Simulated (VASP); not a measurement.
# Cd2Hg (I4/mmm) in VASP: single point with PBEsol

Aim: the single point of Cd2Hg with PBEsol.

All numbers are computed with VASP 6.6.1; they aren't measurements. Logs are shortened: lines on timing, memory, paths and dates and some standing lists are left out, and cuts for length are marked.

## Step 1: Starting point

The structure is tetragonal, space group I4/mmm (No. 139). The conventional cell has a = 4.018 Å, b = 4.018 Å, c = 8.582 Å, α = 90.00°, β = 90.00°, γ = 90.00°. Cd (site symmetry 4mm) is surrounded by 5 Cd at 2.85 to 3.19 Å and 5 Hg at 2.87 to 3.18 Å. Hg (site symmetry 4/mmm) has 10 Cd at 2.87 to 3.18 Å as nearest neighbours.

The cell comes from a database or a generator and needn't be the stable form of this composition.

## Step 2: Single point, PBEsol

INCAR reads:

```
PREC = Accurate
ENCUT = 520
EDIFF = 1E-7
ISMEAR = -1
SIGMA = 0.15
LREAL = False
LASPH = True
NELM = 80
ALGO = Normal
ISIF = 2
LWAVE = False
LCHARG = False
GGA = PS
NBANDS = 25
```

KPOINTS reads:

```
regular mesh
0
Gamma
  10 10 10
```

POSCAR reads:

```
Cd2Hg
1.0
   -2.0090240000      2.0090240000      4.2908680000
    2.0090240000     -2.0090240000      4.2908680000
    2.0090240000      2.0090240000     -4.2908680000
Cd Hg
2 1
Direct
    0.3342100000      0.3342100000      0.0000000000
    0.6657900000      0.6657900000      0.0000000000
    0.0000000000      0.0000000000      0.0000000000
```

Potentials or basis: VASP PAW PBE potentials, release 64 (Cd, Hg).

Command:

```
> cat potpaw_PBE.64/Cd/POTCAR potpaw_PBE.64/Hg/POTCAR > POTCAR
> mpirun -np 1 vasp_std > vasp.out
```

OUTCAR:

```text
PREC = Accurate
   ENCUT = 520
   EDIFF = 1E-7
   ISMEAR = -1
   LREAL = False
   LASPH = True
   NELM = 80
   ISIF = 2
   GGA = PS

 ion  position               nearest neighbor table
   1  0.334  0.334  0.000-   2 2.85   3 2.87   3 3.18   3 3.18   3 3.18   3 3.18   2 3.19   2 3.19
                             2 3.19   2 3.19
   2  0.666  0.666  0.000-   1 2.85   3 2.87   3 3.18   3 3.18   3 3.18   3 3.18   1 3.19   1 3.19
                             1 3.19   1 3.19
   3  0.000  0.000  0.000-   1 2.87   2 2.87   2 3.18   1 3.18   2 3.18   2 3.18   2 3.18   1 3.18
                             1 3.18   1 3.18

  LATTYP: Found a body centered tetragonal cell.
 ALAT       =     4.0180480000
 C/A-ratio  =     2.1357972827

  Lattice vectors:

 A1 = (  -2.0090240000,   2.0090240000,   4.2908680000)
 A2 = (   2.0090240000,  -2.0090240000,   4.2908680000)
 A3 = (   2.0090240000,   2.0090240000,  -4.2908680000)

Analysis of symmetry for initial positions (statically):
=====================================================================
 Subroutine PRICEL returns:
 Original cell was already a primitive cell.

 Routine SETGRP: Setting up the symmetry group for a
 body centered tetragonal supercell.

 Subroutine GETGRP returns: Found 16 space group operations
 (whereof 16 operations were pure point group operations)
 out of a pool of 16 trial point group operations.

The static configuration has the point symmetry D_4h.

Analysis of symmetry for dynamics (positions and initial velocities):
=====================================================================
 Subroutine PRICEL returns:
 Original cell was already a primitive cell.

 Routine SETGRP: Setting up the symmetry group for a
 body centered tetragonal supercell.

 Subroutine GETGRP returns: Found 16 space group operations
 (whereof 16 operations were pure point group operations)
 out of a pool of 16 trial point group operations.

The dynamic configuration has the point symmetry D_4h.

 Subroutine INISYM returns: Found 16 space group operations
 (whereof 16 operations are pure point group operations),
 and found     1 'primitive' translations

----------------------------------------------------------------------------------------

                                     Primitive cell

  volume of cell :      69.2748

  direct lattice vectors                    reciprocal lattice vectors
    -2.009024000  2.009024000  4.290868000     0.000000000  0.248877067  0.116526540
     2.009024000 -2.009024000  4.290868000     0.248877067  0.000000000  0.116526540
     2.009024000  2.009024000 -4.290868000     0.248877067  0.248877067  0.000000000

  length of vectors
     5.146251360  5.146251360  5.146251360     0.274805802  0.274805802  0.351965323

  position of ions in fractional coordinates (direct lattice)
     0.334210000  0.334210000  0.000000000
     0.665790000  0.665790000  0.000000000
     0.000000000  0.000000000  0.000000000

  ion indices of the primitive-cell ions
   primitive index   ion index
                 1           1
                 2           2
                 3           3

----------------------------------------------------------------------------------------

 KPOINTS: regular mesh

Automatic generation of k-mesh.
 Grid dimensions read from file:
 generate k-points for:   10   10   10

 Generating k-lattice:

  Cartesian coordinates                     Fractional coordinates (reciprocal lattice)
     0.000000000  0.024887707  0.011652654     0.100000000  0.000000000  0.000000000
     0.024887707  0.000000000  0.011652654     0.000000000  0.100000000  0.000000000
     0.024887707  0.024887707  0.000000000     0.000000000  0.000000000  0.100000000

  Length of vectors
     0.027480580  0.027480580  0.035196532

  Shift w.r.t. Gamma in fractional coordinates (k-lattice)
     0.000000000  0.000000000  0.000000000

 Subroutine IBZKPT returns following result:
 ===========================================

 Found    102 irreducible k-points:

 Following reciprocal coordinates:
            Coordinates               Weight
  0.000000  0.000000  0.000000      1.000000
  0.100000 -0.000000  0.000000      8.000000
  0.200000 -0.000000  0.000000      8.000000
  0.300000 -0.000000  0.000000      8.000000
  0.400000 -0.000000  0.000000      8.000000
  0.500000 -0.000000  0.000000      4.000000
[... 16 lines left out ...]
  0.300000  0.300000  0.000000      8.000000
  0.400000  0.300000  0.000000     16.000000
 [... further k-points ...]
   k-points           NKPTS =    102   k-points in BZ     NKDIM =    102   number of bands    NBANDS=     25
   number of dos      NEDOS =    301   number of ions     NIONS =      3
   total plane-waves  NPLWV =  64000
   dimension x,y,z NGX =    40 NGY =   40 NGZ =   40
   dimension x,y,z NGXF=    80 NGYF=   80 NGZF=   80
   ions per type =               2   1
   NGX,Y,Z   is equivalent  to a cutoff of  12.92, 12.92, 12.92 a.u.
   NGXF,Y,Z  is equivalent  to a cutoff of  25.84, 25.84, 25.84 a.u.
 SYSTEM =  unknown system
   PREC   = accura    normal or accurate (medium, high low for compatibility)
   ISTART =      0    job   : 0-new  1-cont  2-samecut
   ICHARG =      2    charge: 1-file 2-atom 10-const
   ISPIN  =      1    spin polarized calculation?
   LNONCOLLINEAR =      F non collinear calculations
   LSORBIT =      F    spin-orbit coupling
   LASPH  =      T    aspherical Exc in radial PAW
   ENCUT  =  520.0 eV  38.22 Ry    6.18 a.u.   9.57  9.57  9.57*2*pi/ulx,y,z
   NELM   =     80;   NELMIN=  2; NELMDL= -5     # of ELM steps
   EDIFF  = 0.1E-06   stopping-criterion for ELM
   LREAL  =      F    real-space projection
   EDIFFG = 0.1E-05   stopping-criterion for IOM
   NSW    =      0    number of steps for IOM
   IBRION =     -1    ionic relax: 0-MD 1-quasi-New 2-CG
   NFREE  =      0    steps in history (QN), initial steepest desc. (CG)
   ISIF   =      2    stress and relaxation
   ISYM   =      2    0-nonsym 1-usesym 2-fastsym
   POTIM  = 0.5000    time-step for ionic-motion
   TEBEG  =    0.0;   TEEND  =   0.0 temperature during run
   PSTRESS=    0.0 pullay stress
   NELECT =      36.0000    total number of electrons
   NUPDOWN=      -1.0000    fix difference up-down
   EMIN   =  10.00;   EMAX   =-10.00  energy-range for DOS
   EFERMI =   0.00;   METHOD = LEGACY
   ISMEAR =    -1;   SIGMA  =   0.15  broadening in eV -4-tet -1-fermi 0-gaus
   EFERMI_NEDOS =   21; number of points for ismear=-14 and -15
   IALGO  =     38    algorithm
   IMIX   =      4    mixing-type and parameters
     AMIX     =   0.40;   BMIX     =  1.00
     AMIX_MAG =   1.60;   BMIX_MAG =  1.00
  volume/ion in A,a.u.               =      23.09       155.83
  Fermi-wavevector in a.u.,A,eV,Ry     =   1.316186  2.487231 23.569985  1.732345
  Thomas-Fermi vector in A             =   2.446316
   LORBIT       =      0    0 simple, 1 ext, 2 COOP (PROOUT), +10 PAW based schemes
   GGA     = PS    functional components
   LHFCALC =     F    Hartree Fock is set to
   AEXX    =    0.0000 exact exchange contribution
   IVDW    =     0    specifies the selected vdW correction
   LEPSILON=     F    determine dielectric tensor
   LRPA    =     F    only Hartree local field effects (RPA)
 non-spin polarized calculation
  energy-cutoff  :      520.00
  volume of cell :       69.27
 maximum number of plane-waves:      1911
 NGX is ok and might be reduce to    40
   NGX = 19   NGY = 19   NGZ = 19

 number of electron      36.0000000 magnetization

 Free energy of the ion-electron system (eV)
  ---------------------------------------------------
  ext. energy  EPLUGINS =         0.00000000
  ---------------------------------------------------
  free energy    TOTEN  =        -3.00613232 eV

  energy without entropy =       -2.92572123  energy(sigma->0) =       -2.96592678

 E-fermi :   2.4442     XC(G=0): -10.9391

 val. band max:        2.4296466495   @ k =   0.4000   0.3000   0.1000
 cond. band min:       2.4580138805   @ k =  -0.4000   0.4000   0.1000
 fundamental gap:      0.0283672310
 Fermi energy:         2.4442411952

 k-point     1 :       0.0000    0.0000    0.0000
  band No.  band energies     occupation
      1      -6.8213      2.00000
      2      -6.6667      2.00000
      3      -6.5355      2.00000
      4      -6.3439      2.00000
      5      -6.3439      2.00000
      6      -6.2425      2.00000
[... 17 lines left out ...]
     24       7.0072      0.00000
     25       9.7244      0.00000

 k-point     2 :       0.1000   -0.0000    0.0000
  band No.  band energies     occupation
      1      -6.8008      2.00000
      2      -6.6551      2.00000
      3      -6.5334      2.00000
      4      -6.4045      2.00000
      5      -6.3737      2.00000
      6      -6.2984      2.00000
[... 17 lines left out ...]
     24       8.1325      0.00000
     25      10.3392      0.00000

 k-point     3 :       0.2000   -0.0000    0.0000
  band No.  band energies     occupation
      1      -6.7748      2.00000
      2      -6.6406      2.00000
      3      -6.5635      2.00000
      4      -6.4896      2.00000
      5      -6.4543      2.00000
      6      -6.3100      2.00000
[... 17 lines left out ...]
     24       9.0609      0.00000
     25      11.5117      0.00000

 k-point     4 :       0.3000   -0.0000    0.0000
  band No.  band energies     occupation
      1      -6.7774      2.00000
      2      -6.6851      2.00000
      3      -6.6789      2.00000
      4      -6.5055      2.00000
      5      -6.4651      2.00000
      6      -6.2757      2.00000
[... 17 lines left out ...]
     24       9.8438      0.00000
     25      10.1990      0.00000
[... 477 lines left out ...]
 k-point    22 :      -0.2000    0.2000    0.0000
  band No.  band energies     occupation
      1      -6.9048      2.00000
      2      -6.6274      2.00000
      3      -6.4653      2.00000
      4      -6.4538      2.00000
      5      -6.4498      2.00000
      6      -6.4413      2.00000
[... 17 lines left out ...]
     24      11.2598      0.00000
     25      11.2851      0.00000

 k-point    23 :       0.3000    0.3000    0.0000
  band No.  band energies     occupation
      1      -6.8362      2.00000
      2      -6.7788      2.00000
      3      -6.5863      2.00000
      4      -6.5687      2.00000
      5      -6.3135      2.00000
      6      -6.2429      2.00000
[... 17 lines left out ...]
     24      11.7403      0.00000
     25      12.8365      0.00000

 k-point    24 :       0.4000    0.3000    0.0000
  band No.  band energies     occupation
      1      -6.8979      2.00000
      2      -6.7112      2.00000
      3      -6.6228      2.00000
      4      -6.5572      2.00000
      5      -6.2955      2.00000
      6      -6.2224      2.00000
[... 17 lines left out ...]
     24      11.3345      0.00000
     25      13.2804      0.00000

 [... further k-points ...]

------------------------ aborting loop because EDIFF is reached ----------------------------------------

  FORCE on cell =-STRESS in cart. coord.  units (eV):
  Direction    XX          YY          ZZ          XY          YZ          ZX
  --------------------------------------------------------------------------------------
  -------------------------------------------------------------------------------------
  Total       -1.0751216     -1.0751216     -0.4176627      0.0000000      0.0000000     -0.0000000
  in kB      -24.8652478    -24.8652478     -9.6596383      0.0000000      0.0000000     -0.0000000
  external PRESSURE =     -19.7967113 kB  Pullay stress =       0.0000000 kB

 VOLUME and BASIS-vectors are now :
 -----------------------------------------------------------------------------
  energy-cutoff  :      520.00
  volume of cell :       69.27
      direct lattice vectors                 reciprocal lattice vectors
    -2.009024000  2.009024000  4.290868000     0.000000000  0.248877067  0.116526540
     2.009024000 -2.009024000  4.290868000     0.248877067  0.000000000  0.116526540
     2.009024000  2.009024000 -4.290868000     0.248877067  0.248877067  0.000000000

 POSITION                                       TOTAL-FORCE (eV/Angst)
 -----------------------------------------------------------------------------------
      0.00000      0.00000      2.86810        -0.000000     -0.000000     -0.039655
      0.00000      0.00000      5.71363         0.000000      0.000000      0.039655
      0.00000      0.00000      0.00000         0.000000      0.000000      0.000000
 -----------------------------------------------------------------------------------
    total drift:                               -0.000000     -0.000000      0.000000

  FREE ENERGIE OF THE ION-ELECTRON SYSTEM (eV)
  ---------------------------------------------------
  free  energy   TOTEN  =        -3.0061323240 eV

  energy  without entropy=       -2.9257212340  energy(sigma->0) =       -2.96592678
```

Run time: 3.1 min. Hardware: 1 thread of AMD EPYC 7R13 (Zen 3), shared host; peak memory 0.33 GiB.

Results:

```yaml
Free_energy: -3.0061 eV
Pressure: -2.0 GPa
Largest_force: 0.040 eV/Å
Band_gap_on_the_k_mesh: none (metal or under the smearing width)
```

Forces in eV/Å, atoms in the order of the input:
```
Cd   0.000  0.000 -0.040
Cd   0.000  0.000  0.040
Hg   0.000  0.000  0.000
```

Caveat: the PAW data sets were made with another functional, which shifts forces and pressure a little.
